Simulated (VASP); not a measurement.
# TiRh (Pm-3m) in VASP: single point with PBEsol

Aim: the single point of TiRh with PBEsol.

Everything below comes from runs of VASP 6.6.1. Logs are shortened: lines on timing, memory, paths and dates and some standing lists are left out, and cuts for length are marked.

## 1. The crystal as given

It takes space group Pm-3m (No. 221, cubic). The conventional cell has a = 3.115 Å, b = 3.115 Å, c = 3.115 Å, α = 90.00°, β = 90.00°, γ = 90.00°. Ti (site symmetry m-3m) is surrounded by 8 Rh at 2.70 Å. Around Rh (site symmetry m-3m) lie 8 Ti at 2.70 Å.

The cell comes from a database or a generator and needn't be the stable form of this composition.

## 2. Single point, PBEsol

INCAR

```
PREC = Accurate ; ENCUT = 520
EDIFF = 1E-6 ; ISMEAR = -1
SIGMA = 0.15 ; LREAL = F
LASPH = T ; NELM = 80
ALGO = Normal ; ISIF = 2
LWAVE = F ; LCHARG = F
GGA = PS ; NBANDS = 20
```

KPOINTS

```
regular mesh
0
Gamma
  7 7 7
```

POSCAR

```
TiRh
1.0
    3.1152020000      0.0000000000      0.0000000000
    0.0000000000      3.1152020000      0.0000000000
    0.0000000000      0.0000000000      3.1152020000
Ti Rh
1 1
Direct
    0.5000000000      0.5000000000      0.5000000000
    0.0000000000      0.0000000000      0.0000000000
```

Potentials or basis: VASP PAW PBE potentials, release 64 (Ti_sv, Rh_pv).

Run with:

```console
$ cat potpaw_PBE.64/Ti_sv/POTCAR potpaw_PBE.64/Rh_pv/POTCAR > POTCAR
$ mpirun -np 1 vasp_std > vasp.out
```

OUTCAR:

```text
PREC = Accurate
   ENCUT = 520
   EDIFF = 1E-6
   ISMEAR = -1
   LREAL = F
   LASPH = T
   NELM = 80
   ISIF = 2
   GGA = PS

 ion  position               nearest neighbor table
   1  0.500  0.500  0.500-   2 2.70   2 2.70   2 2.70   2 2.70   2 2.70   2 2.70   2 2.70   2 2.70

   2  0.000  0.000  0.000-   1 2.70   1 2.70   1 2.70   1 2.70   1 2.70   1 2.70   1 2.70   1 2.70

  LATTYP: Found a simple cubic cell.
 ALAT       =     3.1152020000

  Lattice vectors:

 A1 = (   3.1152020000,   0.0000000000,   0.0000000000)
 A2 = (   0.0000000000,   3.1152020000,   0.0000000000)
 A3 = (   0.0000000000,   0.0000000000,   3.1152020000)

Analysis of symmetry for initial positions (statically):
=====================================================================
 Subroutine PRICEL returns:
 Original cell was already a primitive cell.

 Routine SETGRP: Setting up the symmetry group for a
 simple cubic supercell.

 Subroutine GETGRP returns: Found 48 space group operations
 (whereof 48 operations were pure point group operations)
 out of a pool of 48 trial point group operations.

The static configuration has the point symmetry O_h .

Analysis of symmetry for dynamics (positions and initial velocities):
=====================================================================
 Subroutine PRICEL returns:
 Original cell was already a primitive cell.

 Routine SETGRP: Setting up the symmetry group for a
 simple cubic supercell.

 Subroutine GETGRP returns: Found 48 space group operations
 (whereof 48 operations were pure point group operations)
 out of a pool of 48 trial point group operations.

The dynamic configuration has the point symmetry O_h .

 Subroutine INISYM returns: Found 48 space group operations
 (whereof 48 operations are pure point group operations),
 and found     1 'primitive' translations

----------------------------------------------------------------------------------------

                                     Primitive cell

  volume of cell :      30.2314

  direct lattice vectors                    reciprocal lattice vectors
     3.115202000  0.000000000  0.000000000     0.321006471  0.000000000  0.000000000
     0.000000000  3.115202000  0.000000000     0.000000000  0.321006471  0.000000000
     0.000000000  0.000000000  3.115202000     0.000000000  0.000000000  0.321006471

  length of vectors
     3.115202000  3.115202000  3.115202000     0.321006471  0.321006471  0.321006471

  position of ions in fractional coordinates (direct lattice)
     0.500000000  0.500000000  0.500000000
     0.000000000  0.000000000  0.000000000

  ion indices of the primitive-cell ions
   primitive index   ion index
                 1           1
                 2           2

----------------------------------------------------------------------------------------

 KPOINTS: regular mesh

Automatic generation of k-mesh.
 Grid dimensions read from file:
 generate k-points for:    7    7    7

 Generating k-lattice:

  Cartesian coordinates                     Fractional coordinates (reciprocal lattice)
     0.045858067  0.000000000  0.000000000     0.142857143  0.000000000  0.000000000
     0.000000000  0.045858067  0.000000000     0.000000000  0.142857143  0.000000000
     0.000000000  0.000000000  0.045858067     0.000000000  0.000000000  0.142857143

  Length of vectors
     0.045858067  0.045858067  0.045858067

  Shift w.r.t. Gamma in fractional coordinates (k-lattice)
     0.000000000  0.000000000  0.000000000

 Subroutine IBZKPT returns following result:
 ===========================================

 Found     20 irreducible k-points:

 Following reciprocal coordinates:
            Coordinates               Weight
  0.000000  0.000000  0.000000      1.000000
  0.142857  0.000000  0.000000      6.000000
  0.285714  0.000000  0.000000      6.000000
  0.428571  0.000000  0.000000      6.000000
  0.142857  0.142857  0.000000     12.000000
  0.285714  0.142857  0.000000     24.000000
[... 12 lines left out ...]
  0.428571  0.428571  0.285714     24.000000
  0.428571  0.428571  0.428571      8.000000
   k-points           NKPTS =     20   k-points in BZ     NKDIM =     20   number of bands    NBANDS=     20
   number of dos      NEDOS =    301   number of ions     NIONS =      2
   total plane-waves  NPLWV =  13824
   dimension x,y,z NGX =    24 NGY =   24 NGZ =   24
   dimension x,y,z NGXF=    48 NGYF=   48 NGZF=   48
   ions per type =               1   1
   NGX,Y,Z   is equivalent  to a cutoff of  12.81, 12.81, 12.81 a.u.
   NGXF,Y,Z  is equivalent  to a cutoff of  25.62, 25.62, 25.62 a.u.
 SYSTEM =  unknown system
   PREC   = accura    normal or accurate (medium, high low for compatibility)
   ISTART =      0    job   : 0-new  1-cont  2-samecut
   ICHARG =      2    charge: 1-file 2-atom 10-const
   ISPIN  =      1    spin polarized calculation?
   LNONCOLLINEAR =      F non collinear calculations
   LSORBIT =      F    spin-orbit coupling
   LASPH  =      T    aspherical Exc in radial PAW
   ENCUT  =  520.0 eV  38.22 Ry    6.18 a.u.   5.79  5.79  5.79*2*pi/ulx,y,z
   NELM   =     80;   NELMIN=  2; NELMDL= -5     # of ELM steps
   EDIFF  = 0.1E-05   stopping-criterion for ELM
   LREAL  =      F    real-space projection
   EDIFFG = 0.1E-04   stopping-criterion for IOM
   NSW    =      0    number of steps for IOM
   IBRION =     -1    ionic relax: 0-MD 1-quasi-New 2-CG
   NFREE  =      0    steps in history (QN), initial steepest desc. (CG)
   ISIF   =      2    stress and relaxation
   ISYM   =      2    0-nonsym 1-usesym 2-fastsym
   POTIM  = 0.5000    time-step for ionic-motion
   TEBEG  =    0.0;   TEEND  =   0.0 temperature during run
   PSTRESS=    0.0 pullay stress
   NELECT =      27.0000    total number of electrons
   NUPDOWN=      -1.0000    fix difference up-down
   EMIN   =  10.00;   EMAX   =-10.00  energy-range for DOS
   EFERMI =   0.00;   METHOD = LEGACY
   ISMEAR =    -1;   SIGMA  =   0.15  broadening in eV -4-tet -1-fermi 0-gaus
   EFERMI_NEDOS =   21; number of points for ismear=-14 and -15
   IALGO  =     38    algorithm
   IMIX   =      4    mixing-type and parameters
     AMIX     =   0.40;   BMIX     =  1.00
     AMIX_MAG =   1.60;   BMIX_MAG =  1.00
  volume/ion in A,a.u.               =      15.12       102.01
  Fermi-wavevector in a.u.,A,eV,Ry     =   1.576558  2.979262 33.817746  2.485534
  Thomas-Fermi vector in A             =   2.677373
   LORBIT       =      0    0 simple, 1 ext, 2 COOP (PROOUT), +10 PAW based schemes
   GGA     = PS    functional components
   LHFCALC =     F    Hartree Fock is set to
   AEXX    =    0.0000 exact exchange contribution
   IVDW    =     0    specifies the selected vdW correction
   LEPSILON=     F    determine dielectric tensor
   LRPA    =     F    only Hartree local field effects (RPA)
 non-spin polarized calculation
  energy-cutoff  :      520.00
  volume of cell :       30.23
 maximum number of plane-waves:       829
 NGX is ok and might be reduce to    24
   NGX = 11   NGY = 11   NGZ = 11

 number of electron      27.0000005 magnetization

 Free energy of the ion-electron system (eV)
  ---------------------------------------------------
  ext. energy  EPLUGINS =         0.00000000
  ---------------------------------------------------
  free energy    TOTEN  =       -17.99221709 eV

  energy without entropy =      -17.78889851  energy(sigma->0) =      -17.89055780

 E-fermi :  10.5194     XC(G=0): -12.9659

 val. band max:       10.4904279173   @ k =   0.4286   0.1429   0.1429
 cond. band min:      10.5214077662   @ k =   0.4286   0.2857   0.0000
 fundamental gap:      0.0309798489
 Fermi energy:        10.5194065131

 k-point     1 :       0.0000    0.0000    0.0000
  band No.  band energies     occupation
      1     -46.7846      2.00000
      2     -36.2124      2.00000
      3     -36.2124      2.00000
      4     -36.2124      2.00000
      5     -23.0177      2.00000
      6     -23.0177      2.00000
[... 12 lines left out ...]
     19      19.0057      0.00000
     20      19.0057      0.00000

 k-point     2 :       0.1429    0.0000    0.0000
  band No.  band energies     occupation
      1     -46.7817      2.00000
      2     -36.2268      2.00000
      3     -36.2106      2.00000
      4     -36.2106      2.00000
      5     -23.0573      2.00000
      6     -23.0167      2.00000
[... 12 lines left out ...]
     19      17.5734      0.00000
     20      20.0276      0.00000

 k-point     3 :       0.2857    0.0000    0.0000
  band No.  band energies     occupation
      1     -46.7752      2.00000
      2     -36.2591      2.00000
      3     -36.2066      2.00000
      4     -36.2066      2.00000
      5     -23.1455      2.00000
      6     -23.0145      2.00000
[... 12 lines left out ...]
     19      15.1387      0.00000
     20      22.3563      0.00000

 k-point     4 :       0.4286    0.0000    0.0000
  band No.  band energies     occupation
      1     -46.7700      2.00000
      2     -36.2849      2.00000
      3     -36.2034      2.00000
      4     -36.2034      2.00000
      5     -23.2154      2.00000
      6     -23.0127      2.00000
[... 12 lines left out ...]
     19      13.7290      0.00000
     20      25.1270      0.00000

 k-point     5 :       0.1429    0.1429    0.0000
  band No.  band energies     occupation
      1     -46.7786      2.00000
      2     -36.2274      2.00000
      3     -36.2236      2.00000
      4     -36.2089      2.00000
      5     -23.0607      2.00000
      6     -23.0490      2.00000
[... 12 lines left out ...]
     19      18.0172      0.00000
     20      18.9112      0.00000
[... 261 lines left out ...]
      6     -23.1174      2.00000
[... 12 lines left out ...]
     19      18.4043      0.00000
     20      18.4043      0.00000

 k-point    18 :       0.4286    0.2857    0.2857
  band No.  band energies     occupation
      1     -46.7459      2.00000
      2     -36.2825      2.00000
      3     -36.2525      2.00000
      4     -36.2501      2.00000
      5     -23.1792      2.00000
      6     -23.1170      2.00000
[... 12 lines left out ...]
     19      16.1386      0.00000
     20      20.0719      0.00000

 k-point    19 :       0.4286    0.4286    0.2857
  band No.  band energies     occupation
      1     -46.7394      2.00000
      2     -36.2803      2.00000
      3     -36.2802      2.00000
      4     -36.2477      2.00000
      5     -23.1740      2.00000
      6     -23.1737      2.00000
[... 12 lines left out ...]
     19      16.6557      0.00000
     20      18.6986      0.00000

 k-point    20 :       0.4286    0.4286    0.4286
  band No.  band energies     occupation
      1     -46.7332      2.00000
      2     -36.2767      2.00000
      3     -36.2760      2.00000
      4     -36.2760      2.00000
      5     -23.1744      2.00000
      6     -23.1744      2.00000
[... 12 lines left out ...]
     19      18.8290      0.00000
     20      18.9272      0.00000

------------------------ aborting loop because EDIFF is reached ----------------------------------------

  FORCE on cell =-STRESS in cart. coord.  units (eV):
  Direction    XX          YY          ZZ          XY          YZ          ZX
  --------------------------------------------------------------------------------------
  -------------------------------------------------------------------------------------
  Total       -1.4770016     -1.4770016     -1.4770016      0.0000000      0.0000000      0.0000000
  in kB      -78.2767732    -78.2767732    -78.2767732      0.0000000      0.0000000      0.0000000
  external PRESSURE =     -78.2767732 kB  Pullay stress =       0.0000000 kB

 VOLUME and BASIS-vectors are now :
 -----------------------------------------------------------------------------
  energy-cutoff  :      520.00
  volume of cell :       30.23
      direct lattice vectors                 reciprocal lattice vectors
     3.115202000  0.000000000  0.000000000     0.321006471  0.000000000  0.000000000
     0.000000000  3.115202000  0.000000000     0.000000000  0.321006471  0.000000000
     0.000000000  0.000000000  3.115202000     0.000000000  0.000000000  0.321006471

 POSITION                                       TOTAL-FORCE (eV/Angst)
 -----------------------------------------------------------------------------------
      1.55760      1.55760      1.55760         0.000000      0.000000      0.000000
      0.00000      0.00000      0.00000         0.000000      0.000000      0.000000
 -----------------------------------------------------------------------------------
    total drift:                                0.000000      0.000000     -0.000000

  FREE ENERGIE OF THE ION-ELECTRON SYSTEM (eV)
  ---------------------------------------------------
  free  energy   TOTEN  =       -17.9922170935 eV

  energy  without entropy=      -17.7888985108  energy(sigma->0) =      -17.89055780
```

Run time: 17 s. Hardware: 1 thread of Intel Xeon Platinum 8259CL at 2.50GHz (Skylake/Cascade Lake), shared host; peak memory 0.14 GiB.

What came out:

```yaml
Free_energy: -17.9922 eV
Pressure: -7.8 GPa
Band_gap_on_the_k_mesh: none (metal or under the smearing width)
```

Levels at points of the mesh, in eV from the Fermi level:
| k point | band 10 | band 11 | band 12 | band 13 | band 14 | band 15 | band 16 | band 17 |
| --- | --- | --- | --- | --- | --- | --- | --- | --- |
| (0.00, 0.00, 0.00) | -5.14 | -2.33 | -2.33 | -2.33 | 0.80 | 0.80 | 2.48 | 2.48 |

Caveat: the PAW data sets were made with another functional, which shifts forces and pressure a little.
